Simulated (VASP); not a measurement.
# Ag3SI: electric field gradients, part 3 of 3

How much do local probes of Ag3SI depend on the functional? The cell has space group Pm-3m. The start is a cell from a database of measured crystal structures.

VASP 6.6.1, plane waves and PAW; the level of theory is named at each step.

So far. Step 2 (Relaxation): The forces stay under 1e-4 eV/Å. Step 3 (Local probes at LDA): The largest gradient is -138.1 V/Å², at Ag2.

### Step 4. Changed settings

Level of this step: LDA; plane waves and PAW (I, Ag_pv, S) (VASP).

This run repeats the step with a slip in the input.

INCAR reads:

```
SYSTEM = Ag3SI
PREC = Accurate
ENCUT = 420
EDIFF = 1E-07
NELM = 70
ISMEAR = -1
SIGMA = 0.05
LREAL = .FALSE.
ALGO = None
GGA = CA
NBANDS = 39
LORBIT = 11
LWAVE = .FALSE.
LCHARG = .FALSE.
KPAR = 2
LEFG = .TRUE.
ICORELEVEL = 1
LASPH = .TRUE.
```

POSCAR reads:

```
Ag3SI
1.0
    4.8900000000      0.0000000000      0.0000000000
    0.0000000000      4.8900000000      0.0000000000
    0.0000000000      0.0000000000      4.8900000000
I Ag S
1 3 1
Direct
    0.0000000000      0.0000000000      0.0000000000
    0.5000000000      0.5000000000      0.0000000000
    0.0000000000      0.5000000000      0.5000000000
    0.5000000000      0.0000000000      0.5000000000
    0.5000000000      0.5000000000      0.5000000000
```

KPOINTS reads:

```
Automatic mesh
0
Gamma
6 6 6
0 0 0
```

The projector-augmented-wave data sets are I, Ag_pv and S (PBE family, release 64).

Launch:

```
$ mpirun -np 2 vasp_std
```

Log:

```text
[... set-up lines as in an earlier step ...]
 entering main loop
       N       E                     dE             d eps       ncg     rms          rms(c)
NONE   1     0.169618956979E+04    0.16962E+04    0.00000E+00     0   0.000E+00
NONE   2     0.169618956979E+04    0.00000E+00    0.00000E+00     0   0.000E+00
NONE   3     0.169618956979E+04    0.00000E+00    0.00000E+00     0   0.000E+00
NONE   4     0.169618956979E+04    0.00000E+00    0.00000E+00     0   0.000E+00
NONE   5     0.169618956979E+04    0.00000E+00    0.00000E+00     0   0.000E+00    0.289E+03
NONE   6     0.337925277147E+04    0.16831E+04    0.00000E+00     0   0.000E+00    0.174E+03
NONE   7     0.477795807875E+04    0.13987E+04    0.00000E+00     0   0.000E+00    0.155E+01
NONE   8     0.483757501237E+04    0.59617E+02    0.00000E+00     0   0.000E+00    0.615E+00
NONE   9     0.485390630018E+04    0.16331E+02    0.00000E+00     0   0.000E+00    0.178E+00
NONE  10     0.485231431089E+04   -0.15920E+01    0.00000E+00     0   0.000E+00    0.140E-01
NONE  11     0.485226768603E+04   -0.46625E-01    0.00000E+00     0   0.000E+00    0.890E-02
NONE  12     0.485224451193E+04   -0.23174E-01    0.00000E+00     0   0.000E+00    0.661E-03
NONE  13     0.485224732532E+04    0.28134E-02    0.00000E+00     0   0.000E+00    0.660E-04
NONE  14     0.485224771794E+04    0.39263E-03    0.00000E+00     0   0.000E+00    0.296E-04
NONE  15     0.485224787453E+04    0.15659E-03    0.00000E+00     0   0.000E+00    0.144E-05
NONE  16     0.485224787595E+04    0.14198E-05    0.00000E+00     0   0.000E+00    0.813E-06
NONE  17     0.485224787697E+04    0.10165E-05    0.00000E+00     0   0.000E+00    0.315E-07
NONE  18     0.485224787680E+04   -0.17090E-06    0.00000E+00     0   0.000E+00    0.568E-08
NONE  19     0.485224787675E+04   -0.46100E-07    0.00000E+00     0   0.000E+00
 -----------------------------------------------------------------------------
|                                                                             |
|           W    W    AA    RRRRR   N    N  II  N    N   GGGG   !!!           |
|           W    W   A  A   R    R  NN   N  II  NN   N  G    G  !!!           |
|           W    W  A    A  R    R  N N  N  II  N N  N  G       !!!           |
|           W WW W  AAAAAA  RRRRR   N  N N  II  N  N N  G  GGG   !            |
|           WW  WW  A    A  R   R   N   NN  II  N   NN  G    G                |
|           W    W  A    A  R    R  N    N  II  N    N   GGGG   !!!           |
|                                                                             |
|     Your highest band is occupied at some k-points! Unless you are          |
|     performing a calculation for an insulator or semiconductor, without     |
|     unoccupied bands, you have included TOO FEW BANDS!! Please increase     |
|     the parameter NBANDS in file INCAR to ensure that the highest band      |
|     is unoccupied at all k-points. It is always recommended to include      |
|     a few unoccupied bands to accelerate the convergence of                 |
|     molecular-dynamics runs (even for insulators or semiconductors),        |
|     since the presence of unoccupied bands improves wavefunction            |
|     prediction and helps to suppress 'band-crossings'.                      |
|                                                                             |
 -----------------------------------------------------------------------------

ion   1
     0.0000000    -0.0000000    -0.0000000     0.0000000     0.0000000     0.0000000
     0.0000584    -0.0000000    -0.0000000     0.0000000     0.0000000     0.0000000
     0.0000804    -0.0000000    -0.0000000     0.0000000     0.0000000     0.0000000
     0.0001108    -0.0000000    -0.0000000     0.0000000     0.0000000     0.0000000
     0.0001525    -0.0000000    -0.0000000     0.0000000     0.0000000     0.0000000

     0.0000000    -0.0000000    -0.0000000     0.0000000     0.0000000     0.0000000
     0.0000584    -0.0000000    -0.0000000     0.0000000     0.0000000     0.0000000
     0.0000804    -0.0000000    -0.0000000     0.0000000     0.0000000     0.0000000
     0.0001108    -0.0000000    -0.0000000     0.0000000     0.0000000     0.0000000
     0.0001525    -0.0000000    -0.0000000     0.0000000     0.0000000     0.0000000

ion   2
     0.0000000    -0.0000000     0.0000000    -0.4045333    -0.0000000     0.0000000
     0.0000553    -0.0000000     0.0000000    -0.4045333    -0.0000000     0.0000000
     0.0000762    -0.0000000     0.0000000    -0.4045333    -0.0000000     0.0000000
     0.0001049    -0.0000000     0.0000000    -0.4045333    -0.0000000     0.0000000
     0.0001445    -0.0000000     0.0000000    -0.4045333    -0.0000000     0.0000000

     0.0000000    -0.0000000     0.0000000   -54.1670825    -0.0000000     0.0000000
     0.0000553    -0.0000000     0.0000000   -54.1602455    -0.0000000     0.0000000
     0.0000762    -0.0000000     0.0000000   -54.1566848    -0.0000000     0.0000000
     0.0001049    -0.0000000     0.0000000   -54.1510681    -0.0000000     0.0000000
     0.0001445    -0.0000000     0.0000000   -54.1422509    -0.0000000     0.0000000

ion   3
     0.0000000     0.0000000    -0.0000000     0.2022667    -0.0000000    -0.3503361
     0.0000553     0.0000000    -0.0000000     0.2022667    -0.0000000    -0.3503361
     0.0000762     0.0000000    -0.0000000     0.2022667    -0.0000000    -0.3503361
     0.0001049     0.0000000    -0.0000000     0.2022666    -0.0000000    -0.3503361
     0.0001445     0.0000000    -0.0000000     0.2022666    -0.0000000    -0.3503361

     0.0000000     0.0000000    -0.0000000    27.0835413    -0.0000000   -46.9100695
     0.0000553     0.0000000    -0.0000000    27.0801228    -0.0000000   -46.9041485
     0.0000762     0.0000000    -0.0000000    27.0783424    -0.0000000   -46.9010648
     0.0001049     0.0000000    -0.0000000    27.0755340    -0.0000000   -46.8962006
     0.0001445     0.0000000    -0.0000000    27.0711255    -0.0000000   -46.8885647

ion   4
     0.0000000    -0.0000000     0.0000000     0.2022667    -0.0000000     0.3503361
     0.0000553    -0.0000000     0.0000000     0.2022667    -0.0000000     0.3503361
     0.0000762    -0.0000000     0.0000000     0.2022667    -0.0000000     0.3503361
     0.0001049    -0.0000000     0.0000000     0.2022666    -0.0000000     0.3503361
     0.0001445    -0.0000000     0.0000000     0.2022666    -0.0000000     0.3503361

     0.0000000    -0.0000000     0.0000000    27.0835413    -0.0000000    46.9100695
     0.0000553    -0.0000000     0.0000000    27.0801228    -0.0000000    46.9041485
     0.0000762    -0.0000000     0.0000000    27.0783424    -0.0000000    46.9010648
     0.0001049    -0.0000000     0.0000000    27.0755340    -0.0000000    46.8962006
     0.0001445    -0.0000000     0.0000000    27.0711255    -0.0000000    46.8885647

ion   5
     0.0000000    -0.0000000     0.0000000    -0.0000000    -0.0000000    -0.0000000
     0.0000369    -0.0000000     0.0000000    -0.0000000    -0.0000000    -0.0000000
     0.0000508    -0.0000000     0.0000000    -0.0000000    -0.0000000    -0.0000000
     0.0000700    -0.0000000     0.0000000    -0.0000000    -0.0000000    -0.0000000
     0.0000964    -0.0000000     0.0000000    -0.0000000    -0.0000000    -0.0000000

     0.0000000    -0.0000000     0.0000000    -0.0000000    -0.0000000    -0.0000000
     0.0000369    -0.0000000     0.0000000    -0.0000000    -0.0000000    -0.0000000
     0.0000508    -0.0000000     0.0000000    -0.0000000    -0.0000000    -0.0000000
     0.0000700    -0.0000000     0.0000000    -0.0000000    -0.0000000    -0.0000000
     0.0000964    -0.0000000     0.0000000    -0.0000000    -0.0000000    -0.0000000

   1 F= 0.48522479E+04 E0= 0.48522594E+04  d E =-.230659E-01
```

Elapsed: 3.8 s, on 2 MPI ranks of Intel Xeon 6975P-C (Granite Rapids), shared host; peak memory 0.37 GiB.

From OUTCAR (step 4):

```text
The static configuration has the point symmetry O_h .

 Found     20 irreducible k-points:

   NELECT =      64.0000    total number of electrons

 the core state eigenenergies are
   1-  1s -32908.4412  2s  -5025.9875  2p  -4503.4707  3s   -959.6414  3p   -790.3909
       3d   -537.0957  4s   -111.8549  4p    -58.8304  4d     18.2845
   2-  1s -25595.7356  2s  -3984.2880  2p  -3602.4221  3s   -906.2380  3p   -780.2043
       3d   -584.2208  4s   -248.0836
   3-  1s -25595.7356  2s  -3984.2880  2p  -3602.4221  3s   -906.2380  3p   -780.2043
       3d   -584.2208  4s   -248.0836
   4-  1s -25595.7356  2s  -3984.2880  2p  -3602.4221  3s   -906.2380  3p   -780.2043
       3d   -584.2208  4s   -248.0836
   5-  1s  -2446.3443  2s   -245.0220  2p   -190.4573

 E-fermi :  28.5949

 k-point     1 :       0.0000    0.0000    0.0000
  band No.  band energies     occupation
    ...
     34      36.4791      0.00000
     35      23.7456      2.00000
     36       2.1033      2.00000
     37       0.0902      2.00000
     38       0.5097      2.00000
     39       0.1206      2.00000

 k-point     2 :       0.1667    0.0000    0.0000
  band No.  band energies     occupation
    ...
     34       1.0604      2.00000
     35       2.8820      2.00000
     36       0.4752      2.00000
     37      10.2450      2.00000
     38       0.5085      2.00000
     39       0.3320      2.00000

  Total      689.0573818    689.0573818    689.0573818      0.0000000      0.0000000      0.0000000
  in kB     9441.4651548   9441.4651548   9441.4651548      0.0000000      0.0000000      0.0000000
  external PRESSURE =    9441.4651548 kB  Pullay stress =       0.0000000 kB

  FREE ENERGIE OF THE ION-ELECTRON SYSTEM (eV)
  ---------------------------------------------------
  free  energy   TOTEN  =      4852.2478767502 eV

  energy  without entropy=     4852.2709426952  energy(sigma->0) =     4852.25940972

 Electric field gradients after diagonalization (V/A^2)
 (convention: |V_zz| > |V_xx| > |V_yy|)
----------------------------------------------------------------------
 ion       V_xx      V_yy      V_zz     asymmetry (V_yy - V_xx)/ V_zz
----------------------------------------------------------------------
   1      -0.000    -0.000     0.000       0.158
   2     -51.182   -51.182   102.364       0.000
   3     -51.182   -51.182   102.364       0.000
   4     -51.182   -51.182   102.364       0.000
   5      -0.000     0.000     0.000       0.414
----------------------------------------------------------------------

 total charge
# of ion       s       p       d       tot
------------------------------------------
    1        2.847   1.486   1.213   5.546
    2        1.419   1.083   1.194   3.696
    3        1.419   1.083   1.194   3.696
    4        1.419   1.083   1.194   3.696
    5        0.734   0.876   0.000   1.610
--------------------------------------------------
tot          7.839   5.611   4.795  18.244

[... 9 parts as in an earlier step ...]

[... 4 further parts left out ...]
```

The run ended without an error. Its largest |Vzz| is 102.364 V/Å², against 138.095 in the first run. The slip: no self-consistency without orbitals. It isn't used below.

### Step 5. Outcome

| Quantity | Value |
| --- | --- |
| LDA | largest \|Vzz\| 138 V/Å² |

The largest field gradient is that at Ag2, Vzz = -138 V/Å² at LDA, with an asymmetry of 0.00. The dependence on the functional was not obtained, because values were collected at one level alone. For isotopes with a quadrupole moment, the coupling follows from Vzz times that moment. Kohn-Sham core levels are too shallow against measured binding energies; only differences between inequivalent sites of one element, where there are any, carry meaning. The given cell is kept, although it stands at -3.8 GPa at LDA and ENCUT = 420 eV, which holds the mismatch of the given cell with this functional, any error of the entry itself and any basis-set error; the relaxation of the atoms, at LDA and ENCUT = 400 eV, gave -3.1 GPa. Not tabulated here, as repeats of values shown or as unfit to read for their mesh, reference level or band range: gaps (local probes, relaxation).

[Lines on the potential files, build, host, timing and source positions are cut from VASP's logs without a mark.]

[Logs are printed without paths, hosts, clocks, repeated set-up lines and the standing remarks that a program may print on its own settings, such as how far it seeks lower states.]

[Hosts, paths, dates, database ids (printed as entryN), source tags and the programs' standing remarks are cut or masked in the printed files.]
